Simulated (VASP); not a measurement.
# ZnSiAsN with vdW-DF-cx: from relaxation to properties

Wanted: the relaxed cell of ZnSiAsN and its properties. The steps: rough relaxation of the start cell, full relaxation (vdW-DF-cx), density, ELF and potential (vdW-DF-cx), band structure (vdW-DF-cx), total and projected DOS (vdW-DF-cx), independent-particle dielectric function (vdW-DF-cx) and self-consistent run (vdW-DF-cx), changed input. The cell is invented: it takes the structure of a Materials Project entry for ZnSiAs2 (space group 160 there), with some of its atoms replaced by other elements, volume scaled by an estimate. It may not be a known or stable phase. The atoms of the start are displaced at random from the sites of a R3m cell.

Main program and level: VASP 6.6.1; vdW-DF-cx; plane waves and PAW (As, Zn, Si, N); invented cell.

Report form: the programs' logs are mostly left out.

### 1. Set-up

Before any relaxation, the start is as follows. The structure is triclinic, space group P1 (No. 1). Conventional cell: a = 3.783 Å, b = 3.783 Å, c = 6.504 Å, α = 73.09°, β = 73.09°, γ = 60.00°. Nearest to As lie 3 Si at 2.36 to 2.40 Å and 1 Zn at 2.40 Å. Zn has 3 N at 2.23 to 2.28 Å and 1 As at 2.40 Å nearest. Nearest to Si lie 1 N at 2.18 Å and 3 As at 2.36 to 2.40 Å. N has 1 Si at 2.18 Å and 3 Zn at 2.23 to 2.28 Å nearest. It derives from ZnSiAs2. it takes the structure of a Materials Project entry for ZnSiAs2 (space group 160 there), with some of its atoms replaced by other elements, volume scaled by an estimate. Farther neighbours and most contacts between anions are not listed.

Structure file:

```
As Zn Si N
1.0
     1.89171    1.09218    6.12636
    -1.89171    1.09218    6.12636
     0.00000   -2.18436    6.12636
As Zn Si N
1 1 1 1
Direct
  0.49771 0.49722 0.49883
  0.37288 0.36080 0.36826
  0.88785 0.88170 0.87869
  0.99692 0.00070 0.00632
```

### 2. Rough relaxation of the start cell

The start is only an estimate, so a cheap relaxation brings it near a minimum before any careful run. vdW-DF-cx takes its exchange from the same plasmon model as its correlation. LUSE_VDW switches on a nonlocal correlation term for dispersion.

Contents of INCAR:

```
SYSTEM = ZnSiAsN
PREC = Normal
ENCUT = 520
EDIFF = 1E-05
NELM = 60
ISMEAR = 0
SIGMA = 0.05
LREAL = .FALSE.
ALGO = Fast
GGA = CX
AGGAC = 0
LUSE_VDW = .TRUE.
LASPH = .TRUE.
NBANDS = 19
LORBIT = 11
LWAVE = .FALSE.
LCHARG = .FALSE.
KPAR = 2
IBRION = 2
NSW = 40
ISIF = 3
EDIFFG = -0.04
```

Contents of POSCAR:

```
ZnSiAsN
1.0
    1.8917090000      1.0921790000      6.1263640000
   -1.8917090000      1.0921790000      6.1263640000
    0.0000000000     -2.1843580000      6.1263640000
As Zn Si N
1 1 1 1
Direct
    0.4977060000      0.4972230000      0.4988300000
    0.3728810000      0.3607990000      0.3682560000
    0.8878490000      0.8817030000      0.8786940000
   -0.0030780000      0.0007020000      0.0063180000
```

Contents of KPOINTS:

```
Automatic mesh
0
Gamma
5 5 5
0 0 0
```

Potentials, in the order of the species: As, Zn, Si and N (PBE family, release 64).

Launch:

```bash
$ mpirun -np 2 vasp_std
```

Run time: 17 min. Hardware: 2 MPI ranks of AMD EPYC 7R43, shared host; peak memory 1 GiB.

The run was stopped at its time limit, by a STOPCAR file.

By then 11 ionic steps had been finished.

The next step goes on from the cell that it reached.

### 3. Full relaxation (vdW-DF-cx)

Properties are meant for the cell that this level of theory prefers, so cell and atoms are relaxed first (ISIF = 3) until forces and stress are small; EDIFFG sets the threshold.

Contents of INCAR:

```
SYSTEM = ZnSiAsN
PREC = Accurate
ENCUT = 520
EDIFF = 1E-06
NELM = 100
ISMEAR = 0
SIGMA = 0.05
LREAL = .FALSE.
ALGO = Normal
GGA = CX
AGGAC = 0
LUSE_VDW = .TRUE.
LASPH = .TRUE.
NBANDS = 19
LORBIT = 11
LWAVE = .FALSE.
LCHARG = .FALSE.
KPAR = 2
IBRION = 2
NSW = 60
ISIF = 3
EDIFFG = -0.01
```

Contents of POSCAR:

```
ZnSiAsN
1.0
    1.7715124255      1.0283906674      5.8560384210
   -1.7721819513      1.0275168053      5.8564074024
   -0.0010899391     -2.0393720391      5.8531448218
As Zn Si N
1 1 1 1
Direct
    0.5019469234      0.4993156432      0.4987850130
    0.3604078336      0.3514515877      0.3585734123
    0.8987070613      0.8966588045      0.8971079207
    0.9942961817      0.9930009647      0.9976316540
```

Contents of KPOINTS:

```
Automatic mesh
0
Gamma
7 7 7
0 0 0
```

Launch:

```bash
$ mpirun -np 2 vasp_std
```

The job ended after 41 min (2 MPI ranks; peak memory 2 GiB; 82 min of CPU time).

The gap is read on the k-mesh alone, so it is an upper bound where the band edges lie off the mesh. The PAW data sets were made with PBE, which is usual practice but a small mismatch for other functionals.

The steps of the relaxation:

```tsv
step	energy less that of the first step (eV)	largest force (eV/Å)	pressure (GPa)	volume (Å³)
1	0.0000	0.2029	0.47	63.64
2	-0.0015	0.1630	-0.23	64.07
3	-0.0018	0.0609	-0.01	63.95
4	-0.0021	0.1129	-0.29	64.06
5	-0.0023	0.0676	-0.21	64.03
6	-0.0025	0.0116	0.07	63.92
7	-0.0025	0.0120	0.02	63.94
8	-0.0025	0.0129	0.00	63.95
9	-0.0025	0.0156	0.01	63.96
10	-0.0025	0.0160	-0.02	63.97
11	-0.0025	0.0091	0.01	63.97
```

```tsv
cell as run	before	after	change
a (Å)	6.204	6.234	+0.5 %
b (Å)	6.204	6.236	+0.5 %
c (Å)	6.198	6.231	+0.5 %
α (°)	33.18	33.00	-0.5 %
β (°)	33.20	33.01	-0.6 %
γ (°)	33.19	33.00	-0.6 %
volume (Å³/atom)	15.91	15.99	+0.5 %
```

The relaxed structure:

```xyz
4
Lattice="1.7690 1.0265 5.8893 -1.7727 1.0263 5.8905 -0.0021 -2.0407 5.8876" Properties=species:S:1:pos:R:3 pbc="T T T"
As    0.0012    0.0081    8.8342
Zn    0.0073   -0.0017    6.2985
Si   -0.0002    0.0112   15.8644
N     0.0023    0.0071   17.5758
```

This step gave:

```
electrons                       : 26
bands                           : 19
irreducible k-points            : 172
symmetry operations             : 1
free energy (TOTEN)             : -13.65 eV
Fermi energy                    : 4.682 eV
pressure                        : 0.005112 GPa
metallic                        : no
valence top at k                : 0, 0, 0
conduction bottom at k          : 0, 0, 0
least direct gap at k           : 0, 0, 0
SCF cycles over all ionic steps : 66
gap on the k-mesh               : 0.6471 eV
least direct gap on the k-mesh  : 0.6471 eV
```

It ends with a largest force of 0.009 eV/Å and a pressure of 0.01 GPa.

### 4. Density, ELF and potential (vdW-DF-cx)

A single point on the relaxed cell gives a clean self-consistent state, with density, ELF and potential written out.

Edit INCAR of step 3 so:

```diff
@@ -16,7 +16,5 @@
 LWAVE = .FALSE.
-LCHARG = .FALSE.
-KPAR = 2
-IBRION = 2
-NSW = 60
-ISIF = 3
-EDIFFG = -0.01
+LCHARG = .TRUE.
+ISIF = 2
+LELF = .TRUE.
+LVHAR = .TRUE.
```

Contents of POSCAR:

```
ZnSiAsN
1.0
    3.0669117700     -1.7709199100      0.0000000000
    3.0669117700      1.7709199100      0.0000000000
   -2.0522288400      0.0000000000      5.8891471700
As Zn Si N
1 1 1 1
Direct
    0.5006410850      0.5006410850      0.4999163890
    0.6427603320      0.6427603320      0.9304868180
    0.1024551410      0.1024551410      0.3061597380
    0.0047254170      0.0047254170      0.0155540540
```

Contents of KPOINTS:

```
Automatic mesh
0
Gamma
7 7 4
0 0 0
```

The cell reached was symmetrised within 0.01 Å before this step, which raises the operations from 1 to 2, which the run then keeps.

Launch:

```bash
$ mpirun -np 2 vasp_std
```

It took 82 s on 2 MPI ranks; peak memory 0.62 GiB; 2.7 min of CPU time.

Numbers from this step:

```yaml
scf_cycles: 14
bands: 20
irreducible_k_points: 60
symmetry_operations: 2
fermi_energy: 4.704 eV
pressure: -0.009422 GPa
gap_on_the_k_mesh: 0.6469 eV
least_direct_gap_on_the_k_mesh: 0.6469 eV
```

Valence electrons inside each PAW sphere by angular momentum. Sphere charges, by row:

```tsv
atom	s (e)	p (e)	d (e)	tot (e)
As1	1.219	1.652	0.049	2.921
Zn2	0.497	0.443	9.807	10.75
Si3	0.735	0.914	0	1.649
N4	1.237	2.449	0	3.686
```

Valence density in the ac plane at fractional y = 0.005, with atoms of N within 0.2 Å of it. It is the smooth field of the valence electrons, not physical close to the nuclei.

Ten steps, logarithmic in the rise over the least value, from '_' (0.0 e/Å³) to '@' (3.7 e/Å³), each cell a mean:
```
@@%%##++==--------==++##%%@@
%%##**==------------++**##%%
**++==--::::::::::--==++****
----::::..::::..::::::----==
::....................::::::
__________..________________
________....________________
______........______________
__..............____________
....::::::::::..............
::::--------::::::..........
------====----::::::::::::::
--============----::::::----
==++++++++====----::::----==
++++++++++++==----::::----==
====--========----::::--====
==::..--======--::::::--====
==----======--::::::::--====
++++++++====--::....::--==++
**##****==--::......::--==++
##%%##**++--::::..::--==++**
@@@@%%**++----::::--==++##%%
@@@@%%##++==--------==**%%@@
@@@@%%**++==------==++##%%@@
```
Columns run along a (3.5 Å), rows up along c (6.2 Å). Atoms in or near the plane, at fractional coordinates: N at (0.00, 0.02).

ELF in the ac plane at fractional y = 0.005, with atoms of N within 0.2 Å of it. It is the smooth field of the valence electrons, not physical close to the nuclei.

Ten even steps from '_' (0.02) to '@' (0.86), each cell a mean:
```
##%%@@##--........--##@@@@##
@@@@%%++::........--##@@@@@@
@@%%**--..........--**%%@@@@
++==::..............--++****
::..______....______..::::::
__________..________________
________......______________
______..::::..______________
____..::::::..______________
__..::----::::..____________
..::--====--::..............
::--==++++==--::....::::....
==++**##****==----::::::::--
****######**++==--------==++
**************++==----==++**
++==--====****++--::--==++**
::......--==++==::::::==++==
--::::::--====::....::--====
######**++==::..____..--==**
@@@@@@%%**==::______..==**%%
@@@@@@%%**==..____..::++##@@
%%%%@@%%**--........==##%%%%
--++%%%%**--......::++%%%%**
::++%%%%++::......::**@@%%==
```
Columns run along a (3.5 Å), rows up along c (6.2 Å). Atoms in or near the plane, at fractional coordinates: N at (0.00, 0.02).

Electrostatic potential energy in the ac plane at fractional y = 0.005, with atoms of N within 0.2 Å of it. With pseudopotentials it is smooth inside the atoms' cores, unlike the true potential.

Values in eV, 24 rows by 14 columns, each cell a mean:
```
-47 -36 -11   0   1  -1  -2  -2  -1   1   0  -7 -32 -47
-22  -9   0   2   1  -1  -1  -1   0   1   1  -2 -13 -24
 -1   1   3   2   1   0  -1   0   1   2   3   2   0  -2
  4   4   3   3   2   1   1   2   2   3   4   4   4   3
  4   4   4   3   2   2   2   3   3   4   4   4   4   4
  4   4   4   3   3   3   3   3   3   4   4   4   4   4
  4   4   3   3   3   3   3   3   3   4   4   4   4   4
  3   3   3   3   3   3   3   3   3   3   4   4   4   4
  3   3   3   3   2   2   3   3   3   3   3   3   3   3
  3   2   2   2   2   2   2   2   3   3   3   3   3   3
  2   2   1   1   0   1   1   2   2   2   2   2   2   2
  1   0  -1  -2  -1  -1   0   1   2   2   2   2   2   2
 -1  -4  -6  -7  -6  -4  -2   0   1   1   1   1   1   0
 -6 -12 -18 -21 -15  -8  -4  -1   1   1   1   1   0  -2
-15 -33 -48 -49 -33 -15  -6  -1   1   1   1   1  -1  -5
-39 -56 -57 -57 -49 -22  -7  -1   1   1   1  -1  -4 -12
-52 -57 -57 -57 -47 -19  -6  -1   1   1   1  -2  -7 -20
-53 -57 -57 -55 -33 -12  -4   0   1   2   1  -2  -8 -22
-36 -47 -45 -29 -12  -5  -1   1   2   2   1  -2  -6 -15
-15 -20 -17  -9  -4  -1   1   2   2   2   1  -1  -4  -8
-13 -14 -10  -4  -1   1   2   2   2   2   2   0  -2  -6
-45 -44 -25  -5   0   2   1   1   1   1   2   0  -7 -27
-44 -49 -36  -6   0   1   0   0   0   1   1  -3 -24 -47
-35 -47 -31  -4   0   0  -1  -1  -1   1   0  -8 -37 -46
```
Columns run along a (3.5 Å; values clipped at the 3rd and 97th percentile), rows up along c (6.2 Å). Atoms in or near the plane, at fractional coordinates: N at (0.00, 0.02).

The pressure is -0.01 GPa and the largest force 0.009 eV/Å.

### 5. Band structure (vdW-DF-cx)

Levels along the symmetry lines show where the bands peak and cross; KPOINTS_OPT computes them in the converged potential.

Edit INCAR of step 4 so:

```diff
@@ -13,8 +13,6 @@
 LASPH = .TRUE.
-NBANDS = 19
+NBANDS = 27
 LORBIT = 11
 LWAVE = .FALSE.
-LCHARG = .TRUE.
-ISIF = 2
-LELF = .TRUE.
-LVHAR = .TRUE.
+LCHARG = .FALSE.
+KPAR = 2
```

POSCAR is that of step 4.

KPOINTS is that of step 4.

Contents of KPOINTS_OPT:

```
Line mode
16
Line-mode
Reciprocal
  0.00000000   0.00000000   0.00000000 GAMMA
 -0.50000000  -0.50000000   0.00000000 Y

 -0.50000000  -0.50000000   0.00000000 Y
 -0.53002074  -0.53002074   0.18551264 F

 -0.53002074  -0.53002074   0.18551264 F
 -0.50000000  -0.50000000   0.50000000 L

 -0.50000000  -0.50000000   0.50000000 L
 -0.68677627  -0.31322373   0.50000000 I

 -0.31322373   0.31322373   0.50000000 I1
  0.00000000   0.00000000   0.50000000 Z

  0.00000000   0.00000000   0.50000000 Z
 -0.46997926  -0.46997926   0.81448736 F1

 -0.50000000  -0.50000000   0.00000000 Y
 -0.65652194  -0.34347806   0.00000000 X1

 -0.34347806   0.34347806   0.00000000 X
  0.00000000   0.00000000   0.00000000 GAMMA

  0.00000000   0.00000000   0.00000000 GAMMA
 -0.50000000   0.00000000   0.00000000 N

 -0.50000000   0.00000000   0.50000000 M
  0.00000000   0.00000000   0.00000000 GAMMA
```

Launch:

```bash
$ mpirun -np 2 vasp_std
```

The job ended after 2.7 min (2 MPI ranks; peak memory 0.89 GiB; 5.3 min of CPU time).

Within 0.02 Å the cell has space group R3m; at a tight tolerance a small distortion makes it Cm. Spin-orbit coupling is off here; it would split degenerate levels, and it lifts a valence top of As p states by about 0.1 eV.

Numbers from this step:

* bands: 27
* Fermi energy: 4.749 eV
* pressure: -0.01567 GPa
* least gap on mesh and path: 0.6469 eV
* least direct gap on mesh and path: 0.6469 eV

Electronic bands along the path, in eV, zero at the valence-band top; v1 is the highest filled band, c1 the lowest empty one:

```tsv
point	v4	v3	v2	v1	c1	c2	c3	c4
Γ	-1.61	-1.61	0.00	0.00	0.65	2.96	4.02	4.02
0.53 of the way	-3.48	-2.60	-1.54	-0.84	2.10	2.42	4.67	5.61
Y	-3.63	-3.25	-1.30	-1.25	1.19	1.50	3.17	5.54
0.47 of the way	-3.65	-3.23	-1.39	-1.33	1.22	1.57	3.30	5.59
F	-3.71	-3.17	-1.81	-1.41	1.33	1.81	3.75	5.75
0.53 of the way	-3.96	-3.02	-2.85	-1.67	1.58	2.52	4.96	5.51
L	-3.96	-3.41	-2.93	-1.79	1.64	2.99	4.83	5.89
0.47 of the way	-4.32	-3.73	-3.30	-2.20	3.08	3.72	4.67	5.63
I	-4.47	-3.74	-3.29	-1.76	2.52	3.07	4.97	6.55
jump to I1	-4.47	-3.74	-3.29	-1.76	2.52	3.07	4.97	6.55
0.47 of the way	-3.48	-3.21	-1.80	-1.59	3.08	3.36	4.38	4.98
Z	-1.49	-1.49	-0.25	-0.25	2.27	3.51	4.16	4.17
0.53 of the way	-3.51	-2.45	-1.96	-0.90	2.10	3.56	4.11	5.71
F1	-3.71	-3.17	-1.81	-1.41	1.33	1.81	3.75	5.75
jump to Y	-3.63	-3.25	-1.30	-1.25	1.19	1.50	3.17	5.54
0.53 of the way	-4.24	-3.48	-2.52	-1.40	1.71	3.29	3.93	4.62
X1	-4.53	-3.68	-3.40	-1.80	2.47	3.44	4.76	6.39
jump to X	-4.53	-3.68	-3.40	-1.80	2.47	3.44	4.76	6.39
0.47 of the way	-4.20	-3.03	-2.52	-1.32	3.01	4.19	4.52	4.92
Γ	-1.61	-1.61	0.00	0.00	0.65	2.96	4.02	4.02
0.47 of the way	-3.06	-2.28	-1.77	-0.96	2.26	2.70	5.02	5.78
N	-3.95	-3.41	-2.93	-1.79	1.64	2.99	4.84	5.88
jump to M	-3.63	-3.25	-1.30	-1.24	1.18	1.50	3.16	5.54
0.47 of the way	-3.48	-2.60	-1.54	-0.84	2.11	2.42	4.65	5.61
Γ	-1.61	-1.61	0.00	0.00	0.65	2.96	4.02	4.02
```

Of the projections kept (As, Zn, Si, N), the largest for each band there; the rest of the weight can lie on other orbitals:

```tsv
point	v4	v3	v2	v1	c1	c2	c3	c4
Γ	N 0.49	N 0.49	As 0.60	As 0.60	Zn 0.47	As 0.51	Si 0.55	Si 0.55
Y	N 0.57	N 0.32	N 0.45	As 0.46	Zn 0.30	Si 0.45	Zn 0.66	Si 0.45
F	N 0.55	N 0.32	As 0.45	N 0.43	Si 0.30	As 0.39	Zn 0.58	Si 0.44
L	N 0.45	As 0.54	N 0.33	N 0.40	Si 0.40	N 0.42	Zn 0.68	N 0.48
I	Zn 0.35	N 0.47	N 0.54	As 0.48	Si 0.30	As 0.32	N 0.41	Si 0.32
I1	Zn 0.35	N 0.47	N 0.54	As 0.48	Si 0.30	As 0.32	N 0.41	Si 0.32
```

The path finds the gap of the mesh within 0.02 eV, so the mesh comes close to both band edges.

### 6. Total and projected DOS (vdW-DF-cx)

A density of states needs more k-points than a total energy; ISMEAR = -5 takes tetrahedra, and LORBIT projects the states on the PAW spheres. The mesh is finer than in the run before.

Edit INCAR of step 5 so:

```diff
@@ -5,3 +5,3 @@
 NELM = 100
-ISMEAR = 0
+ISMEAR = -5
 SIGMA = 0.05
@@ -18 +18,2 @@
 KPAR = 2
+NEDOS = 2001
```

POSCAR is that of step 5.

Contents of KPOINTS:

```
Automatic mesh
0
Gamma
11 11 6
0 0 0
```

Launch:

```bash
$ mpirun -np 2 vasp_std
```

The job ended after 4 min (2 MPI ranks; peak memory 1.3 GiB).

Numbers from this step:

| Item | Value |
| --- | --- |
| irreducible k-points | 204 |
| free energy (TOTEN) | -13.66 eV |
| Fermi energy | 4.483 eV |
| pressure | -0.02728 GPa |
| gap on the k-mesh | 0.6493 eV |
| least direct gap on the k-mesh | 0.6493 eV |

(Continued in part 2 of 2.)

[Lines on the potential files, build, host, timing and source positions are cut from VASP's logs without a mark.]

[Logs are printed without paths, hosts, clocks, repeated set-up lines and the standing remarks that a program may print on its own settings, such as how far it seeks lower states.]

[Hosts, paths, dates, database ids (printed as entryN), source tags and the programs' standing remarks are cut or masked in the printed files.]

[A measured line is paired with the nearest computed mode of its activity, which favours agreement.]

[In band tables of VASP the shares of atoms and orbitals are scaled to a sum of 1 inside the atoms' spheres.]
